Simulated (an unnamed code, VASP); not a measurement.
# ZnSnN2 in two plane-wave programs, part 2 of 3

Aim: how closely do two programs agree when they are given the same cell, functional and k mesh? The cell is taken from a series of runs on this material, whose earlier steps may have relaxed, scaled, displaced or heated it; both programs get it as it stands.

VASP 6.6.1 and the unnamed code.

So far: Set-up; the unnamed code: single point, PBE.

## 3. VASP: single point, PBE

Level of this step: PBE; plane waves and PAW (Zn, Sn_d, N) (VASP).

The same cell, functional, mesh and smearing now go to VASP, with its own data sets.

Lines of VASP's logs that name or quote its potential files are left out.

Contents of INCAR:

```
SYSTEM = ZnSnN2
PREC = Accurate
ENCUT = 600
EDIFF = 1E-06
NELM = 120
ISMEAR = -1
SIGMA = 0.02
LREAL = .FALSE.
ALGO = Normal
GGA = PE
NBANDS = 89
LORBIT = 11
LWAVE = .FALSE.
LCHARG = .FALSE.
ISIF = 2
LASPH = .TRUE.
GGA_COMPAT = .FALSE.
EFERMI = MIDGAP
KPAR = 4
```

Contents of POSCAR:

```
ZnSnN2
1.0
    5.8542731000      0.0000000000      0.0000000000
    0.0000000000      6.7374542000      0.0000000000
    0.0000000000      0.0000000000      5.4805833100
Zn Sn N
4 4 8
Direct
    0.5830626200      0.8749452500      0.9988123700
    0.4169373800      0.1250547500      0.4988123700
    0.9169373800      0.3749452500      0.4988123700
    0.0830626200      0.6250547500      0.9988123700
    0.5884004200      0.3750626400      0.9992746000
    0.4115995800      0.6249373600      0.4992746000
    0.9115995800      0.8750626400      0.4992746000
    0.0884004200      0.1249373600      0.9992746000
    0.5823959500      0.3743669400      0.3783547300
    0.4176040500      0.6256330600      0.8783547300
    0.9176040500      0.8743669400      0.8783547300
    0.0823959500      0.1256330600      0.3783547300
    0.5797158200      0.8757858300      0.3735593100
    0.4202841800      0.1242141700      0.8735593100
    0.9202841800      0.3757858300      0.8735593100
    0.0797158200      0.6242141700      0.3735593100
```

Contents of KPOINTS:

```
Automatic mesh
0
Gamma
4 4 4
0 0 0
```

PAW data sets: Zn, Sn_d and N (PBE family, release 64).

Run with:

```console
> mpirun -np 4 vasp_std
```

Numbers of over 12 decimals in the logs are rounded to 6 here.

What it wrote:

```text
[banner, memory and clock lines left out]
running    4 mpi-ranks, on    1 nodes
 distrk:  each k-point on    1 cores,    4 groups
 distr:  one band on    1 cores,    1 groups

 POSCAR found type information on POSCAR ZnSnN
 POSCAR found :  3 types and      16 ions
 LDA part: xc-table for (Slater+PW92), standard interpolation
 POSCAR, INCAR and KPOINTS ok, starting setup
 FFT: planning ... GRIDC
 FFT: planning ... GRID_SOFT
 FFT: planning ... GRID
 WAVECAR not read
 entering main loop
       N       E                     dE             d eps       ncg     rms          rms(c)
DAV:   1     0.208785347290E+04    0.20879E+04   -0.68068E+04  5055   0.273E+03
DAV:   2     0.407012983689E+03   -0.16808E+04   -0.15988E+04  4806   0.805E+02
DAV:   3    -0.448798664167E+02   -0.45189E+03   -0.42646E+03  5130   0.295E+02
DAV:   4    -0.992763637430E+02   -0.54396E+02   -0.53173E+02  5623   0.105E+02
DAV:   5    -0.101888727884E+03   -0.26124E+01   -0.25867E+01  5572   0.242E+01    0.259E+01
DAV:   6    -0.840774561207E+02    0.17811E+02   -0.42973E+01  8754   0.811E+01    0.121E+01
DAV:   7    -0.860159892555E+02   -0.19385E+01   -0.23066E+01  5363   0.196E+01    0.853E+00
DAV:   8    -0.857941392326E+02    0.22185E+00   -0.30644E+00  6679   0.854E+00    0.365E+00
DAV:   9    -0.856626986957E+02    0.13144E+00   -0.44730E-01  6651   0.449E+00    0.119E+00
DAV:  10    -0.856504896413E+02    0.12209E-01   -0.12343E-01  6594   0.135E+00    0.505E-01
DAV:  11    -0.856510854052E+02   -0.59576E-03   -0.90539E-03  7187   0.662E-01    0.191E-01
DAV:  12    -0.856512345068E+02   -0.14910E-03   -0.29600E-03  5946   0.517E-01    0.797E-02
DAV:  13    -0.856512638391E+02   -0.29332E-04   -0.43033E-04  6196   0.110E-01    0.627E-02
DAV:  14    -0.856512727212E+02   -0.88822E-05   -0.61096E-05  5459   0.595E-02    0.422E-02
DAV:  15    -0.856512661969E+02    0.65243E-05   -0.63895E-05  6276   0.769E-02    0.288E-02
DAV:  16    -0.856512659412E+02    0.25574E-06   -0.92433E-06  5715   0.184E-02
   1 F= -.85651266E+02 E0= -.85651241E+02  d E =-.495777E-04
```

OUTCAR, selected parts (step 3):

```text
ion  position               nearest neighbor table
   1  0.583  0.875  0.999-  10 2.05  14 2.05  13 2.05  11 2.07   7 3.35   7 3.35   8 3.35   6 3.37
                             5 3.37   5 3.37   6 3.37
   2  0.417  0.125  0.499-   9 2.05  13 2.05  14 2.05  12 2.07   8 3.35   8 3.35   7 3.35   5 3.37
                             6 3.37   6 3.37   5 3.37
   3  0.917  0.375  0.499-  12 2.05  16 2.05  15 2.05   9 2.07   5 3.35   5 3.35   6 3.35   8 3.37
                             7 3.37   7 3.37   8 3.37
   4  0.083  0.625  0.999-  11 2.05  15 2.05  16 2.05  10 2.07   6 3.35   6 3.35   5 3.35   7 3.37
                             8 3.37   8 3.37   7 3.37
   5  0.588  0.375  0.999-  15 2.06  10 2.07  14 2.07   9 2.08   3 3.35   3 3.35   4 3.35   2 3.37
                             1 3.37   1 3.37   2 3.37   8 3.38   8 3.38   6 3.38   6 3.38
   6  0.412  0.625  0.499-  16 2.06   9 2.07  13 2.07  10 2.08   4 3.35   4 3.35   3 3.35   1 3.37
                             2 3.37   2 3.37   1 3.37   7 3.38   7 3.38   5 3.38   5 3.38
   7  0.912  0.875  0.499-  13 2.06  12 2.07  16 2.07  11 2.08   1 3.35   1 3.35   2 3.35   4 3.37
                             3 3.37   3 3.37   4 3.37   6 3.38   6 3.38   8 3.38   8 3.38
   8  0.088  0.125  0.999-  14 2.06  11 2.07  15 2.07  12 2.08   2 3.35   2 3.35   1 3.35   3 3.37
                             4 3.37   4 3.37   3 3.37   5 3.38   5 3.38   7 3.38   7 3.38
   9  0.582  0.374  0.378-   2 2.05   3 2.07   6 2.07   5 2.08
  10  0.418  0.626  0.878-   1 2.05   4 2.07   5 2.07   6 2.08
  11  0.918  0.874  0.878-   4 2.05   1 2.07   8 2.07   7 2.08
  12  0.082  0.126  0.378-   3 2.05   2 2.07   7 2.07   8 2.08
  13  0.580  0.876  0.374-   2 2.05   1 2.05   7 2.06   6 2.07
  14  0.420  0.124  0.874-   1 2.05   2 2.05   8 2.06   5 2.07
  15  0.920  0.376  0.874-   4 2.05   3 2.05   5 2.06   8 2.07
  16  0.080  0.624  0.374-   3 2.05   4 2.05   6 2.06   7 2.07

  LATTYP: Found a simple orthorhombic cell.
 ALAT       =     5.4805833100
 B/A-ratio  =     1.0681843097
 C/A-ratio  =     1.2293315910

 Subroutine GETGRP returns: Found  4 space group operations
 (whereof  1 operations were pure point group operations)

The static configuration has the point symmetry C_1 .
 The point group associated with its full space group is C_2v.

 Found     27 irreducible k-points:

   k-points           NKPTS =     27   k-points in BZ     NKDIM =     27   number of bands    NBANDS=     89

   dimension x,y,z NGX =    48 NGY =   54 NGZ =   48
   dimension x,y,z NGXF=    96 NGYF=  108 NGZF=   96

   ENCUT  =  600.0 eV  44.10 Ry    6.64 a.u.  11.69 13.46 10.95*2*pi/ulx,y,z

   NELECT =     144.0000    total number of electrons

 k-points in reciprocal lattice and weights: Automatic mesh
   0.00000000  0.00000000  0.00000000       0.016
   0.25000000  0.00000000  0.00000000       0.031
   0.50000000  0.00000000  0.00000000       0.016
   0.00000000  0.25000000  0.00000000       0.031
   0.25000000  0.25000000  0.00000000       0.062
   0.50000000  0.25000000  0.00000000       0.031
   0.00000000  0.50000000  0.00000000       0.016
   0.25000000  0.50000000  0.00000000       0.031
   0.50000000  0.50000000  0.00000000       0.016
[...]
0.25000000  0.50000000  0.50000000       0.031
   0.50000000  0.50000000  0.50000000       0.016

 average (electrostatic) potential at core
       1 -32.2398       2 -32.2398       3 -32.2398       4 -32.2398       5-100.9126
       6-100.9126       7-100.9126       8-100.9126       9 -62.3717      10 -62.3717
      11 -62.3717      12 -62.3717      13 -62.3719      14 -62.3719      15 -62.3719
      16 -62.3719

 E-fermi :   5.4800

 k-point     1 :       0.0000    0.0000    0.0000
  band No.  band energies     occupation
    ...
     68       4.5030      2.00000
     69       4.5935      2.00000
     70       5.2976      1.99978
     71       5.3357      1.99853
     72       5.3756      1.98925
     73       5.5813      0.01254
     74       8.1779      0.00000
     75       9.0607      0.00000
     76       9.6717      0.00000
     77      10.3193      0.00000
    ...

 k-point     2 :       0.2500    0.0000    0.0000
  band No.  band energies     occupation
    ...
     68       4.2660      2.00000
     69       4.3207      2.00000
     70       4.6685      2.00000
     71       5.1698      2.00000
     72       5.2583      1.99997
     73       6.8027      0.00000
     74       8.7090      0.00000
     75       8.7522      0.00000
     76       9.8031      0.00000
     77       9.9593      0.00000
    ...

 k-point     3 :       0.5000    0.0000    0.0000
  band No.  band energies     occupation
    ...
     68       4.4044      2.00000
     69       4.7490      2.00000
     70       4.7490      2.00000
     71       4.9948      2.00000
     72       4.9948      2.00000
     73       7.9206      0.00000
     74       7.9206      0.00000
     75       9.1968      0.00000
     76       9.1968      0.00000
     77       9.6802      0.00000
    ...

  Total        5.8476865      5.9245985      6.0050492      0.0000000      0.0000000      0.0000000
  in kB       43.3410150     43.9110595     44.5073326      0.0000000      0.0000000      0.0000000
  external PRESSURE =      43.9198023 kB  Pullay stress =       0.0000000 kB

  energy-cutoff  :      600.00
  volume of cell :      216.17
      direct lattice vectors                 reciprocal lattice vectors
     5.854273100  0.000000000  0.000000000     0.170815400  0.000000000  0.000000000
     0.000000000  6.737454200  0.000000000     0.000000000  0.148424015  0.000000000
     0.000000000  0.000000000  5.480583310     0.000000000  0.000000000  0.182462330

 POSITION                                       TOTAL-FORCE (eV/Angst)
 -----------------------------------------------------------------------------------
      3.41341      5.89490      5.47407         0.004535     -0.000458      0.001141
      2.44087      0.84255      2.73378        -0.004535      0.000458      0.001141
      5.36800      2.52618      2.73378        -0.004535     -0.000458      0.001141
      0.48627      4.21128      5.47407         0.004535      0.000458      0.001141
      3.44466      2.52697      5.47661        -0.010384     -0.000166      0.006630
      2.40962      4.21049      2.73632         0.010384      0.000166      0.006630
      5.33675      5.89569      2.73632         0.010384     -0.000166      0.006630
      0.51752      0.84176      5.47661        -0.010384      0.000166      0.006630
      3.40950      2.52228      2.07360         0.041588     -0.075631      0.053949
      2.44477      4.21517      4.81390        -0.041588      0.075631      0.053949
      5.37190      5.89101      4.81390        -0.041588     -0.075631      0.053949
      0.48237      0.84645      2.07360         0.041588      0.075631      0.053949
      3.39381      5.90057      2.04732        -0.043651      0.072201     -0.061720
      2.46046      0.83689      4.78761         0.043651     -0.072201     -0.061720
      5.38759      2.53184      4.78761         0.043651      0.072201     -0.061720
      0.46668      4.20561      2.04732        -0.043651     -0.072201     -0.061720
 -----------------------------------------------------------------------------------
    total drift:                                0.000000      0.000000     -0.001216

  FREE ENERGIE OF THE ION-ELECTRON SYSTEM (eV)
  ---------------------------------------------------
  free  energy   TOTEN  =       -85.6512659412 eV

  energy  without entropy=      -85.6512163634  energy(sigma->0) =      -85.65124115

 total charge
# of ion       s       p       d       tot
------------------------------------------
    1        0.500   0.520   9.846  10.866
    2        0.500   0.520   9.846  10.866
    3        0.500   0.520   9.846  10.866
    4        0.500   0.520   9.846  10.866
    5        1.029   1.242  10.242  12.513
    6        1.029   1.242  10.242  12.513
    7        1.029   1.242  10.242  12.513
    8        1.029   1.242  10.242  12.513
    9        1.241   2.429   0.000   3.670
   10        1.241   2.429   0.000   3.670
   11        1.241   2.429   0.000   3.670
   12        1.241   2.429   0.000   3.670
   13        1.242   2.432   0.000   3.674
   14        1.242   2.432   0.000   3.674
   15        1.242   2.432   0.000   3.674
   16        1.242   2.432   0.000   3.674
--------------------------------------------------
tot         16.045  26.496  80.351 122.892

[... 3 further parts left out ...]
```

The run ends at a pressure of 4.39 GPa, with forces up to 0.10 eV/Å.

## 4. Comparison

Known differences besides the potentials themselves: the cutoff is 420 eV in the unnamed code and 600 eV in VASP. Total energies have different zeros and are not compared.

Compared:

| quantity | unnamed code | VASP | difference |
| --- | --- | --- | --- |
| pressure (GPa) | 4.30 | 4.39 | -0.10 |
| gap on the k mesh (eV) | 0.204 | 0.206 | -0.002 |

Forces on 7 of the 16 atoms, those with the largest forces and the largest differences (eV/Å; atoms numbered as in POSCAR):

| atom | unnamed code x, y, z | VASP x, y, z |
| --- | --- | --- |
| N9 | 0.051, -0.096, 0.069 | 0.042, -0.076, 0.054 |
| N10 | -0.051, 0.096, 0.069 | -0.042, 0.076, 0.054 |
| N12 | 0.051, 0.096, 0.069 | 0.042, 0.076, 0.054 |
| N13 | -0.056, 0.092, -0.077 | -0.044, 0.072, -0.062 |
| N14 | 0.056, -0.092, -0.077 | 0.044, -0.072, -0.062 |
| N15 | 0.056, 0.092, -0.077 | 0.044, 0.072, -0.062 |
| N16 | -0.056, -0.092, -0.077 | -0.044, -0.072, -0.062 |

The forces differ by 11 meV/Å r.m.s., which is 26.6 % of the r.m.s. force of 0.042 eV/Å (both taken over all components). A gap on the mesh is an upper bound, since the band edges may lie between its points.

## 5. VASP: single point, LDA

With cell and atoms fixed, the geometry can't cause a difference; cores, projectors, grids and the points listed under the comparison can.

INCAR: that of step 3 with these lines changed.

```diff
@@ -5,7 +5,7 @@
 NELM = 120
-ISMEAR = -1
-SIGMA = 0.02
+ISMEAR = 0
+SIGMA = 0.01
 LREAL = .FALSE.
 ALGO = Normal
-GGA = PE
+GGA = PW92
 NBANDS = 89
```

POSCAR is that of step 3.

KPOINTS is that of step 3.

Potentials, in the order of the species: Zn, Sn_d and N (LDA family, release 64).

Run with:

```console
> mpirun -np 4 vasp_std
```

What it wrote:

```text
[banner, memory and clock lines left out]
running    4 mpi-ranks, on    1 nodes
[...]
|                                                                             |
|               ----> ADVICE to this user running VASP <----                  |
|                                                                             |
|     You enforced a specific xc type in the INCAR file but a different       |
|     [... a line on the potential file left out ...]
|     I HOPE YOU KNOW WHAT YOU ARE DOING!                                     |
|                                                                             |

 LDA part: xc-table for (Slater(with rela. corr.)+PW92), standard interpolation
 POSCAR, INCAR and KPOINTS ok, starting setup
[...]
entering main loop
       N       E                     dE             d eps       ncg     rms          rms(c)
DAV:   1     0.207284943750E+04    0.20728E+04   -0.68040E+04  5086   0.273E+03
DAV:   2     0.395205681977E+03   -0.16776E+04   -0.15960E+04  4806   0.805E+02
DAV:   3    -0.590467296685E+02   -0.45425E+03   -0.42818E+03  5124   0.293E+02
DAV:   4    -0.113044334367E+03   -0.53998E+02   -0.52734E+02  5661   0.104E+02
[...]
DAV:  15    -0.993038977170E+02    0.12418E-04   -0.21859E-05  5700   0.593E-02    0.268E-02
DAV:  16    -0.993038879580E+02    0.97590E-05   -0.28780E-05  6091   0.220E-02    0.647E-03
DAV:  17    -0.993038880524E+02   -0.94431E-07   -0.35224E-06  4460   0.950E-03
   1 F= -.99303888E+02 E0= -.99303888E+02  d E =-.115442E-49
```

Hardware: 4 MPI ranks of AMD EPYC 7R43 (Zen 3), shared host.

OUTCAR, selected parts (step 5):

```text
  Total       -7.1430868     -7.0909114     -6.8983765      0.0000000      0.0000000      0.0000000
  in kB      -52.9420706    -52.5553647    -51.1283629      0.0000000      0.0000000      0.0000000
  external PRESSURE =     -52.2085994 kB  Pullay stress =       0.0000000 kB

 POSITION                                       TOTAL-FORCE (eV/Angst)
 -----------------------------------------------------------------------------------
      3.41341      5.89490      5.47407        -0.006972     -0.001085      0.009414
      2.44087      0.84255      2.73378         0.006972      0.001085      0.009414
      5.36800      2.52618      2.73378         0.006972     -0.001085      0.009414
      0.48627      4.21128      5.47407        -0.006972      0.001085      0.009414
      3.44466      2.52697      5.47661        -0.013108      0.001228      0.003271
      2.40962      4.21049      2.73632         0.013108     -0.001228      0.003271
      5.33675      5.89569      2.73632         0.013108      0.001228      0.003271
      0.51752      0.84176      5.47661        -0.013108     -0.001228      0.003271
      3.40950      2.52228      2.07360         0.038516     -0.085199      0.052834
      2.44477      4.21517      4.81390        -0.038516      0.085199      0.052834
      5.37190      5.89101      4.81390        -0.038516     -0.085199      0.052834
      0.48237      0.84645      2.07360         0.038516      0.085199      0.052834
      3.39381      5.90057      2.04732        -0.040125      0.081849     -0.065519
      2.46046      0.83689      4.78761         0.040125     -0.081849     -0.065519
      5.38759      2.53184      4.78761         0.040125      0.081849     -0.065519
      0.46668      4.20561      2.04732        -0.040125     -0.081849     -0.065519
 -----------------------------------------------------------------------------------
    total drift:                                0.000000      0.000000     -0.001219

  FREE ENERGIE OF THE ION-ELECTRON SYSTEM (eV)
  ---------------------------------------------------
  free  energy   TOTEN  =       -99.3038880524 eV

  energy  without entropy=      -99.3038880524  energy(sigma->0) =      -99.30388805

[... 2 parts as in an earlier step ...]

[... 1 further part left out ...]
[key lines of the parts left out:]
E-fermi :   5.2073
```

The run ends at a pressure of -5.22 GPa, with forces up to 0.11 eV/Å.

## 6. The unnamed code: single point, LDA

The same cell, functional (in two slightly different forms) and mesh now go to the unnamed code, which takes its cutoff from its data sets.

The cell is taken from a series of runs on this material, whose earlier steps may have relaxed, scaled, displaced or heated it; both programs get it as it stands.

Contents of input.yaml:

```yaml
crystal:
  lattice:
    - [5.8542731, 0.0, 0.0]
    - [0.0, 6.7374542, 0.0]
    - [0.0, 0.0, 5.48058331]
  atoms:
    - { symbol: Zn, position: [0.58306262, 0.87494525, 0.99881237] }
    - { symbol: Zn, position: [0.41693738, 0.12505475, 0.49881237] }
    - { symbol: Zn, position: [0.91693738, 0.37494525, 0.49881237] }
    - { symbol: Zn, position: [0.08306262, 0.62505475, 0.99881237] }
    - { symbol: Sn, position: [0.58840042, 0.37506264, 0.9992746] }
    - { symbol: Sn, position: [0.41159958, 0.62493736, 0.4992746] }
    - { symbol: Sn, position: [0.91159958, 0.87506264, 0.4992746] }
    - { symbol: Sn, position: [0.08840042, 0.12493736, 0.9992746] }
    - { symbol: "N", position: [0.58239595, 0.37436694, 0.37835473] }
    - { symbol: "N", position: [0.41760405, 0.62563306, 0.87835473] }
    - { symbol: "N", position: [0.91760405, 0.87436694, 0.87835473] }
    - { symbol: "N", position: [0.08239595, 0.12563306, 0.37835473] }
    - { symbol: "N", position: [0.57971582, 0.87578583, 0.37355931] }
    - { symbol: "N", position: [0.42028418, 0.12421417, 0.87355931] }
    - { symbol: "N", position: [0.92028418, 0.37578583, 0.87355931] }
    - { symbol: "N", position: [0.07971582, 0.62421417, 0.37355931] }
kpoints:
  mp_grid: { grid: [4, 4, 4] }
  band_path:
    path:
      - [0.0, 0.0, 0.0]
      - [0.5, 0.0, 0.0]
      - [0.5, 0.5, 0.0]
      - [0.0, 0.5, 0.0]
      - [0.0, 0.0, 0.5]
      - [0.5, 0.0, 0.5]
      - [0.5, 0.5, 0.5]
      - [0.0, 0.5, 0.5]
    npoints: 1
hamiltonian:
  xc: lda
  pseudopotentials: { kind: paw, paw: { folder: soft_1 }, xc_functional: pbe }
scf:
  occupations: { method: fixed }
  n_extra_bands: 9
output:
  eigenvalues: true
  forces: true
  stress: true
```

Run with:

```console
> dft run input.yaml --threads 2 --pin off --max-ram 92160MiB --backend cuda --events-out ev --progress --plain --runs-dir out --devices 1 --max-vram 13GiB
```

What it wrote:

```text
[...]
GPUs: using 1 of 1 available (devices: 1).
[...]
GPU FFT provider: cuFFT
GPU libraries: cuBLAS 13.8.2, cuFFT 12.4.0, cuSOLVER 12.3.4
Crystal: 16 atoms, lattice volume = 216.170 Å³
Basis set: ecut = 420 eV, 4231 PW (Γ)
Bands: 81, of which v1, the nominal top of the filled ones, is band 72 counted from 1 (71 counted from 0)
Symmetry: 4 space group operations
[...]
k-point 0: bands = [... 68 lower, 8.6352, 9.3477, 9.3879, 9.4273, 9.6154, 12.1234, 13.0193, 13.5971, ... 5 higher]
  k-point 1: bands = [... 68 lower, 8.6831, 8.7210, 9.2537, 9.2865, 10.9540, 12.1258, 12.4657, 13.5292, ... 5 higher]
  k-point 2: bands = [... 68 lower, 8.9421, 8.9421, 8.9754, 8.9754, 11.9085, 11.9085, 12.7230, 12.7230, ... 5 higher]
  k-point 26: bands = [... 68 lower, 8.0638, 8.0638, 8.2507, 8.2507, 13.0070, 13.0070, 13.0409, 13.0409, ... 5 higher]
[key lines of the parts left out:]
SCF converged after 11 iterations
Free energy (F): -39495.180967 eV
Fermi energy:    9.427251 eV
P = ⅓ Tr σ = -5.6436 GPa (-56.436 kbar)
```

Run time: 9.5 s. Hardware: 1 × NVIDIA H100 80GB HBM3 (shared by up to 6 runs) with 2 threads of AMD EPYC 7R13 (Zen 3), shared host; peak memory 1 GiB.

[end of part 2 of 3]

[Lines on the potential files, build, host, timing and source positions are cut from VASP's logs without a mark.]

[Logs are printed without paths, hosts, clocks, repeated set-up lines and the standing remarks that a program may print on its own settings, such as how far it seeks lower states.]

[Hosts, paths, dates, database ids (printed as entryN), source tags and the programs' standing remarks are cut or masked in the printed files.]

[VASP runs that did not converge can be left out without a line of their own.]
